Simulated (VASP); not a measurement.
# K2CuBr2F2 (P4/mmm) in VASP: notebook

The runs below take K2CuBr2F2 through single point, with PBE, PBEsol, revPBE+D3(BJ), PBEsol+D4.

Program: VASP 6.6.1. These are calculated values, not measurements. Logs are shortened: lines on timing, memory, paths and dates and some standing lists are left out, and cuts for length are marked.

## (1) The crystal as given

The structure is tetragonal, space group P4/mmm (No. 123). Conventional cell: a = 5.029 Å, b = 5.029 Å, c = 6.635 Å, α = 90.00°, β = 90.00°, γ = 90.00°. Br (site symmetry mmm) is surrounded by 2 Cu at 2.51 Å. Around Cu (site symmetry 4/mmm) lie 4 Br at 2.51 Å. Around K (site symmetry mmm) lie 4 F at 2.51 Å. Around F (site symmetry 4/mmm) lie 4 K at 2.51 Å. F (site symmetry 4/mmm) is surrounded by 4 K at 2.51 Å.

The cell comes from a database or a generator and needn't be the stable form of this composition.

## (2) Single point, PBE

INCAR

```
SYSTEM = K2CuBr2F2
PREC     = Accurate       ! precision mode
ENCUT    = 520            ! plane-wave cutoff, eV
EDIFF    = 1E-6           ! SCF threshold, eV
ISMEAR   = 0              ! smearing method
SIGMA    = 0.1            ! smearing width, eV
LREAL    = .FALSE.        ! projectors in reciprocal space
LASPH    = .TRUE.         ! aspherical terms in the spheres
NELM     = 100            ! most SCF steps
ALGO     = Fast           ! electronic algorithm
ISIF     = 2              ! what is computed and relaxed
LWAVE    = .FALSE.        ! write WAVECAR
LCHARG   = .TRUE.         ! write CHGCAR
GGA      = PE             ! functional
LELF     = .TRUE.         ! ELF
LVHAR    = .TRUE.
```

KPOINTS

```
regular mesh
0
G
  5 5 4
  0 0 0
```

POSCAR

```
K2CuBr2F2
1.0
    5.0293070000      0.0000000000      0.0000000000
    0.0000000000      5.0293070000      0.0000000000
    0.0000000000      0.0000000000      6.6348630000
Br Cu K F
2 1 2 2
Direct
    0.5000000000      0.0000000000      0.0000000000
    0.0000000000      0.5000000000      0.0000000000
    0.0000000000      0.0000000000      0.0000000000
    0.5000000000      0.0000000000      0.5000000000
    0.0000000000      0.5000000000      0.5000000000
    0.5000000000      0.5000000000      0.5000000000
    0.0000000000      0.0000000000      0.5000000000
```

Potentials or basis: VASP PAW PBE potentials, release 54 (Br, Cu, K_sv, F).

On the command line:

```console
cat potpaw_PBE.54/Br/POTCAR potpaw_PBE.54/Cu/POTCAR potpaw_PBE.54/K_sv/POTCAR potpaw_PBE.54/F/POTCAR > POTCAR
mpirun -np 1 vasp_std > vasp.out
```

OUTCAR:

```text
SYSTEM = K2CuBr2F2
   PREC = Accurate
   ENCUT = 520
   EDIFF = 1E-6
   ISMEAR = 0
   LREAL = .FALSE.
   LASPH = .TRUE.
   NELM = 100
   ISIF = 2
   GGA = PE

 ion  position               nearest neighbor table
   1  0.500  0.000  0.000-   3 2.51   3 2.51
   2  0.000  0.500  0.000-   3 2.51   3 2.51
   3  0.000  0.000  0.000-   1 2.51   2 2.51   2 2.51   1 2.51
   4  0.500  0.000  0.500-   6 2.51   7 2.51   6 2.51   7 2.51   5 3.56   5 3.56   5 3.56   5 3.56

   5  0.000  0.500  0.500-   6 2.51   7 2.51   7 2.51   6 2.51   4 3.56   4 3.56   4 3.56   4 3.56

   6  0.500  0.500  0.500-   4 2.51   5 2.51   4 2.51   5 2.51
   7  0.000  0.000  0.500-   4 2.51   5 2.51   5 2.51   4 2.51

  LATTYP: Found a simple tetragonal cell.
 ALAT       =     5.0293070000
 C/A-ratio  =     1.3192400066

  Lattice vectors:

 A1 = (   5.0293070000,   0.0000000000,   0.0000000000)
 A2 = (   0.0000000000,   5.0293070000,   0.0000000000)
 A3 = (   0.0000000000,   0.0000000000,   6.6348630000)

Analysis of symmetry for initial positions (statically):
=====================================================================
 Subroutine PRICEL returns:
 Original cell was already a primitive cell.

 Routine SETGRP: Setting up the symmetry group for a
 simple tetragonal supercell.

 Subroutine GETGRP returns: Found 16 space group operations
 (whereof 16 operations were pure point group operations)
 out of a pool of 16 trial point group operations.

The static configuration has the point symmetry D_4h.

Analysis of symmetry for dynamics (positions and initial velocities):
=====================================================================
 Subroutine PRICEL returns:
 Original cell was already a primitive cell.

 Routine SETGRP: Setting up the symmetry group for a
 simple tetragonal supercell.

 Subroutine GETGRP returns: Found 16 space group operations
 (whereof 16 operations were pure point group operations)
 out of a pool of 16 trial point group operations.

The dynamic configuration has the point symmetry D_4h.

 Subroutine INISYM returns: Found 16 space group operations
 (whereof 16 operations are pure point group operations),
 and found     1 'primitive' translations

----------------------------------------------------------------------------------------

                                     Primitive cell

  volume of cell :     167.8218

  direct lattice vectors                    reciprocal lattice vectors
     5.029307000  0.000000000  0.000000000     0.198834551  0.000000000  0.000000000
     0.000000000  5.029307000  0.000000000     0.000000000  0.198834551  0.000000000
     0.000000000  0.000000000  6.634863000     0.000000000  0.000000000  0.150719013

  length of vectors
     5.029307000  5.029307000  6.634863000     0.198834551  0.198834551  0.150719013

  position of ions in fractional coordinates (direct lattice)
     0.500000000  0.000000000  0.000000000
     0.000000000  0.500000000  0.000000000
     0.000000000  0.000000000  0.000000000
     0.500000000  0.000000000  0.500000000
     0.000000000  0.500000000  0.500000000
     0.500000000  0.500000000  0.500000000
     0.000000000  0.000000000  0.500000000

  ion indices of the primitive-cell ions
   primitive index   ion index
                 1           1
                 2           2
                 3           3
                 4           4
                 5           5
                 6           6
                 7           7

----------------------------------------------------------------------------------------

 KPOINTS: regular mesh

Automatic generation of k-mesh.
 Grid dimensions read from file:
 generate k-points for:    5    5    4

 Generating k-lattice:

  Cartesian coordinates                     Fractional coordinates (reciprocal lattice)
     0.039766910  0.000000000  0.000000000     0.200000000  0.000000000  0.000000000
     0.000000000  0.039766910  0.000000000     0.000000000  0.200000000  0.000000000
     0.000000000  0.000000000  0.037679753     0.000000000  0.000000000  0.250000000

  Length of vectors
     0.039766910  0.039766910  0.037679753

  Shift w.r.t. Gamma in fractional coordinates (k-lattice)
     0.000000000  0.000000000  0.000000000

 Subroutine IBZKPT returns following result:
 ===========================================

 Found     18 irreducible k-points:

 Following reciprocal coordinates:
            Coordinates               Weight
  0.000000  0.000000  0.000000      1.000000
  0.200000  0.000000  0.000000      4.000000
  0.400000  0.000000  0.000000      4.000000
  0.200000  0.200000  0.000000      4.000000
  0.400000  0.200000  0.000000      8.000000
  0.400000  0.400000  0.000000      4.000000
[... 10 lines left out ...]
  0.400000  0.200000  0.500000      8.000000
  0.400000  0.400000  0.500000      4.000000
   k-points           NKPTS =     18   k-points in BZ     NKDIM =     18   number of bands    NBANDS=     34
   number of dos      NEDOS =    301   number of ions     NIONS =      7
   total plane-waves  NPLWV =  80000
   dimension x,y,z NGX =    40 NGY =   40 NGZ =   50
   dimension x,y,z NGXF=    80 NGYF=   80 NGZF=  100
   ions per type =               2   1   2   2
   NGX,Y,Z   is equivalent  to a cutoff of  13.22, 13.22, 12.53 a.u.
   NGXF,Y,Z  is equivalent  to a cutoff of  26.44, 26.44, 25.06 a.u.
 SYSTEM =  K2CuBr2F2
   PREC   = accura    normal or accurate (medium, high low for compatibility)
   ISTART =      0    job   : 0-new  1-cont  2-samecut
   ICHARG =      2    charge: 1-file 2-atom 10-const
   ISPIN  =      1    spin polarized calculation?
   LNONCOLLINEAR =      F non collinear calculations
   LSORBIT =      F    spin-orbit coupling
   LASPH  =      T    aspherical Exc in radial PAW
   ENCUT  =  520.0 eV  38.22 Ry    6.18 a.u.   9.35  9.35 12.34*2*pi/ulx,y,z
   NELM   =    100;   NELMIN=  2; NELMDL= -5     # of ELM steps
   EDIFF  = 0.1E-05   stopping-criterion for ELM
   LREAL  =      F    real-space projection
   EDIFFG = 0.1E-04   stopping-criterion for IOM
   NSW    =      0    number of steps for IOM
   IBRION =     -1    ionic relax: 0-MD 1-quasi-New 2-CG
   NFREE  =      0    steps in history (QN), initial steepest desc. (CG)
   ISIF   =      2    stress and relaxation
   ISYM   =      2    0-nonsym 1-usesym 2-fastsym
   POTIM  = 0.5000    time-step for ionic-motion
   TEBEG  =    0.0;   TEEND  =   0.0 temperature during run
   PSTRESS=    0.0 pullay stress
   NELECT =      57.0000    total number of electrons
   NUPDOWN=      -1.0000    fix difference up-down
   EMIN   =  10.00;   EMAX   =-10.00  energy-range for DOS
   EFERMI =   0.00;   METHOD = LEGACY
   ISMEAR =     0;   SIGMA  =   0.10  broadening in eV -4-tet -1-fermi 0-gaus
   EFERMI_NEDOS =   21; number of points for ismear=-14 and -15
   IALGO  =     68    algorithm
   IMIX   =      4    mixing-type and parameters
     AMIX     =   0.40;   BMIX     =  1.00
     AMIX_MAG =   1.60;   BMIX_MAG =  1.00
  volume/ion in A,a.u.               =      23.97       161.79
  Fermi-wavevector in a.u.,A,eV,Ry     =   1.142222  2.158486 17.751115  1.304670
  Thomas-Fermi vector in A             =   2.278920
   LORBIT       =      0    0 simple, 1 ext, 2 COOP (PROOUT), +10 PAW based schemes
   GGA     = PE    functional components
   LHFCALC =     F    Hartree Fock is set to
   AEXX    =    0.0000 exact exchange contribution
   IVDW    =     0    specifies the selected vdW correction
   LEPSILON=     F    determine dielectric tensor
   LRPA    =     F    only Hartree local field effects (RPA)
 non-spin polarized calculation
 RMM-DIIS sequential band-by-band and
 Gauss-broadening in eV      SIGMA  =   0.10
  energy-cutoff  :      520.00
  volume of cell :      167.82
 maximum number of plane-waves:      4565
 NGX is ok and might be reduce to    40
   NGX = 19   NGY = 19   NGZ = 25

 number of electron      56.9999996 magnetization

 Free energy of the ion-electron system (eV)
  ---------------------------------------------------
  ext. energy  EPLUGINS =         0.00000000
  ---------------------------------------------------
  free energy    TOTEN  =       -23.22272357 eV

  energy without entropy =      -23.18374183  energy(sigma->0) =      -23.20323270

 E-fermi :  -1.3191     XC(G=0):  -8.1728

 val. band max:       -1.3214002924   @ k =   0.4000   0.4000   0.5000
 cond. band min:      -1.3172179088   @ k =   0.4000   0.4000   0.2500
 fundamental gap:      0.0041823836
 Fermi energy:        -1.3191271292

 k-point     1 :       0.0000    0.0000    0.0000
  band No.  band energies     occupation
      1     -27.6291      2.00000
      2     -27.5070      2.00000
      3     -20.3752      2.00000
      4     -20.1173      2.00000
      5     -15.4635      2.00000
      6     -14.7433      2.00000
[... 26 lines left out ...]
     33       6.4879      0.00000
     34       7.2884      0.00000

 k-point     2 :       0.2000    0.0000    0.0000
  band No.  band energies     occupation
      1     -27.6152      2.00000
      2     -27.5163      2.00000
      3     -20.3941      2.00000
      4     -20.1375      2.00000
      5     -15.3894      2.00000
      6     -14.8031      2.00000
[... 26 lines left out ...]
     33       6.6818      0.00000
     34       7.5967      0.00000

 k-point     3 :       0.4000    0.0000    0.0000
  band No.  band energies     occupation
      1     -27.5809      2.00000
      2     -27.5430      2.00000
      3     -20.4244      2.00000
      4     -20.1698      2.00000
      5     -15.2024      2.00000
      6     -14.9670      2.00000
[... 26 lines left out ...]
     33       6.9659      0.00000
     34       7.2598      0.00000
[... 482 lines left out ...]
 k-point    17 :       0.4000    0.2000    0.5000
  band No.  band energies     occupation
      1     -27.5746      2.00000
      2     -27.5439      2.00000
      3     -20.4441      2.00000
      4     -20.1900      2.00000
      5     -15.1813      2.00000
      6     -14.9923      2.00000
[... 26 lines left out ...]
     33       6.9800      0.00000
     34       8.4583      0.00000

 k-point    18 :       0.4000    0.4000    0.5000
  band No.  band energies     occupation
      1     -27.5609      2.00000
      2     -27.5492      2.00000
      3     -20.4759      2.00000
      4     -20.2223      2.00000
      5     -15.0952      2.00000
      6     -15.0238      2.00000
[... 26 lines left out ...]
     33       7.3487      0.00000
     34       8.7018      0.00000

------------------------ aborting loop because EDIFF is reached ----------------------------------------

  FORCE on cell =-STRESS in cart. coord.  units (eV):
  Direction    XX          YY          ZZ          XY          YZ          ZX
  --------------------------------------------------------------------------------------
  -------------------------------------------------------------------------------------
  Total        0.7890215      0.7890215      1.5309273     -0.0000000      0.0000000      0.0000000
  in kB        7.5327088      7.5327088     14.6156086     -0.0000000      0.0000000      0.0000000
  external PRESSURE =       9.8936754 kB  Pullay stress =       0.0000000 kB

 VOLUME and BASIS-vectors are now :
 -----------------------------------------------------------------------------
  energy-cutoff  :      520.00
  volume of cell :      167.82
      direct lattice vectors                 reciprocal lattice vectors
     5.029307000  0.000000000  0.000000000     0.198834551  0.000000000  0.000000000
     0.000000000  5.029307000  0.000000000     0.000000000  0.198834551  0.000000000
     0.000000000  0.000000000  6.634863000     0.000000000  0.000000000  0.150719013

 POSITION                                       TOTAL-FORCE (eV/Angst)
 -----------------------------------------------------------------------------------
      2.51465      0.00000      0.00000         0.000000      0.000000      0.000000
      0.00000      2.51465      0.00000         0.000000      0.000000      0.000000
      0.00000      0.00000      0.00000         0.000000      0.000000      0.000000
      2.51465      0.00000      3.31743         0.000000      0.000000      0.000000
      0.00000      2.51465      3.31743         0.000000      0.000000      0.000000
      2.51465      2.51465      3.31743         0.000000      0.000000      0.000000
      0.00000      0.00000      3.31743         0.000000      0.000000      0.000000
 -----------------------------------------------------------------------------------
    total drift:                                0.000000      0.000000     -0.000000

  FREE ENERGIE OF THE ION-ELECTRON SYSTEM (eV)
  ---------------------------------------------------
  free  energy   TOTEN  =       -23.2227235655 eV

  energy  without entropy=      -23.1837418252  energy(sigma->0) =      -23.20323270
```

Run time: 4.2 min. Hardware: 1 thread of AMD EPYC 9R14 (Zen 4), shared host; peak memory 0.32 GiB.

What came out:

| Property | Result |
| --- | --- |
| Free energy | -23.2227 eV |
| Pressure | 1.0 GPa |
| Band gap on the k mesh | none (metal or under the smearing width) |

Stress tensor (GPa, compression positive):
```
0.75 0.00 0.00
0.00 0.75 0.00
0.00 0.00 1.46
```

Caveat: an odd number of electrons without spin polarisation forces a metal; a magnetic or distorted state may lie lower; the run has no spin polarisation; semilocal functionals often make such compounds metallic where correlation or magnetic order opens a gap, which also shifts bond lengths. With open d or f shells a metallic result of PBE can be an artefact of self-interaction; +U or a hybrid may open a gap.

## (3) Single point, PBEsol

INCAR

```
PREC = Accurate
ENCUT = 520
EDIFF = 1E-6
ISMEAR = 0
SIGMA = 0.02
LREAL = False
LASPH = True
NELM = 100
ALGO = Normal
ISIF = 2
LWAVE = False
LCHARG = False
GGA = PS
```

KPOINTS

```
regular mesh
0
Gamma
  5 5 4
```

POSCAR

```
K2CuBr2F2
1.0
    5.0293070000      0.0000000000      0.0000000000
    0.0000000000      5.0293070000      0.0000000000
    0.0000000000      0.0000000000      6.6348630000
Br Cu K F
2 1 2 2
Cartesian
    2.5146535000      0.0000000000      0.0000000000
    0.0000000000      2.5146535000      0.0000000000
    0.0000000000      0.0000000000      0.0000000000
    2.5146535000      0.0000000000      3.3174315000
    0.0000000000      2.5146535000      3.3174315000
    2.5146535000      2.5146535000      3.3174315000
    0.0000000000      0.0000000000      3.3174315000
```

Potentials or basis: VASP PAW PBE potentials, release 64 (Br, Cu, K_sv, F).

On the command line:

```console
cat potpaw_PBE.64/Br/POTCAR potpaw_PBE.64/Cu/POTCAR potpaw_PBE.64/K_sv/POTCAR potpaw_PBE.64/F/POTCAR > POTCAR
mpirun -np 1 vasp_std > vasp.out
```

It took 3.4 min on 1 thread of Intel Xeon Platinum 8375C at 2.90GHz (Ice Lake), shared host; peak memory 0.33 GiB.

The run converged. Its results:

* Free energy: -24.4290 eV
* Pressure: -1.1 GPa
* Band gap on the k mesh: none (metal or under the smearing width)

Stress tensor (GPa, compression positive):
```
-1.84  0.00  0.00
 0.00 -1.84  0.00
 0.00  0.00  0.34
```

Levels at points of the mesh, in eV from the Fermi level:
| k point | band 25 | band 26 | band 27 | band 28 | band 29 | band 30 | band 31 | band 32 | band 33 | band 34 |
| --- | --- | --- | --- | --- | --- | --- | --- | --- | --- | --- |
| (0.00, 0.00, 0.00) | -0.29 | -0.29 | -0.12 | 0.00 | 0.00 | 1.77 | 5.97 | 7.70 | 7.70 | 7.95 |
| (0.00, 0.00, 0.50) | -0.29 | -0.29 | -0.18 | -0.01 | -0.01 | 2.06 | 6.79 | 7.10 | 8.95 | 8.97 |

Caveat: the PAW data sets were made with another functional, which shifts forces and pressure a little; an odd number of electrons without spin polarisation forces a metal; a magnetic or distorted state may lie lower; the run has no spin polarisation; semilocal functionals often make such compounds metallic where correlation or magnetic order opens a gap, which also shifts bond lengths. With open d or f shells a metallic result of PBEsol can be an artefact of self-interaction; +U or a hybrid may open a gap.

## (4) Single point, PBEsol

run.py

```python
from ase import Atoms
from ase.calculators.vasp import Vasp
from ase.dft.bandgap import bandgap

atoms = Atoms(
    ['Br', 'Br', 'Cu', 'K', 'K', 'F', 'F'],
    cell=[[5.029307, 0.0, 0.0], [0.0, 5.029307, 0.0], [0.0, 0.0, 6.634863]],
    scaled_positions=[[0.5, 0.0, 0.0], [0.0, 0.5, 0.0], [0.0, 0.0, 0.0], [0.5, 0.0, 0.5], [0.0, 0.5, 0.5], [0.5, 0.5, 0.5], [0.0, 0.0, 0.5]],
    pbc=True,
)
calc = Vasp(
    directory='calc',
    xc='pbesol',
    pp='PBE',
    setups='recommended',
    prec='Accurate',
    encut=520,
    ediff=1e-07,
    ismear=0,
    sigma=0.02,
    lreal=False,
    lasph=True,
    nelm=60,
    algo='Normal',
    isif=2,
    lwave=False,
    lcharg=False,
    kpts=[5, 5, 4],
    gamma=True,
    nbands=38,
)
atoms.calc = calc

print('energy (eV):', atoms.get_potential_energy())
print('free energy (eV):', atoms.get_potential_energy(force_consistent=True))
print('forces (eV/A):')
print(atoms.get_forces())
print('stress (eV/A^3, Voigt):', atoms.get_stress())
print('Fermi level (eV):', calc.get_fermi_level())
gap, top, bottom = bandgap(calc)
print('band gap (eV):', gap, 'from (spin, k, band)', top, 'to', bottom)
```

On the command line:

```console
python run.py
```

It took 3.1 min on 1 thread of Intel Xeon Platinum 8375C at 2.90GHz (Ice Lake), shared host; peak memory 0.34 GiB.

The run converged. Its results:

```yaml
Free_energy: -24.4290 eV
Pressure: -1.1 GPa
Band_gap_on_the_k_mesh: none (metal or under the smearing width)
```

Stress tensor (GPa, compression positive):
```
-1.80  0.00  0.00
 0.00 -1.80  0.00
 0.00  0.00  0.39
```

Levels at points of the mesh, in eV from the Fermi level:
```tsv
k point	band 27	band 28	band 29	band 30	band 31	band 32
(0.00, 0.00, 0.00)	-0.12	0.00	0.00	1.77	5.97	7.70
(0.00, 0.00, 0.50)	-0.18	-0.01	-0.01	2.06	6.79	7.10
```

Caveat: the PAW data sets were made with another functional, which shifts forces and pressure a little; an odd number of electrons without spin polarisation forces a metal; a magnetic or distorted state may lie lower; the run has no spin polarisation; semilocal functionals often make such compounds metallic where correlation or magnetic order opens a gap, which also shifts bond lengths. With open d or f shells a metallic result of PBEsol can be an artefact of self-interaction; +U or a hybrid may open a gap.

(Part 1 of 2 ends here.)
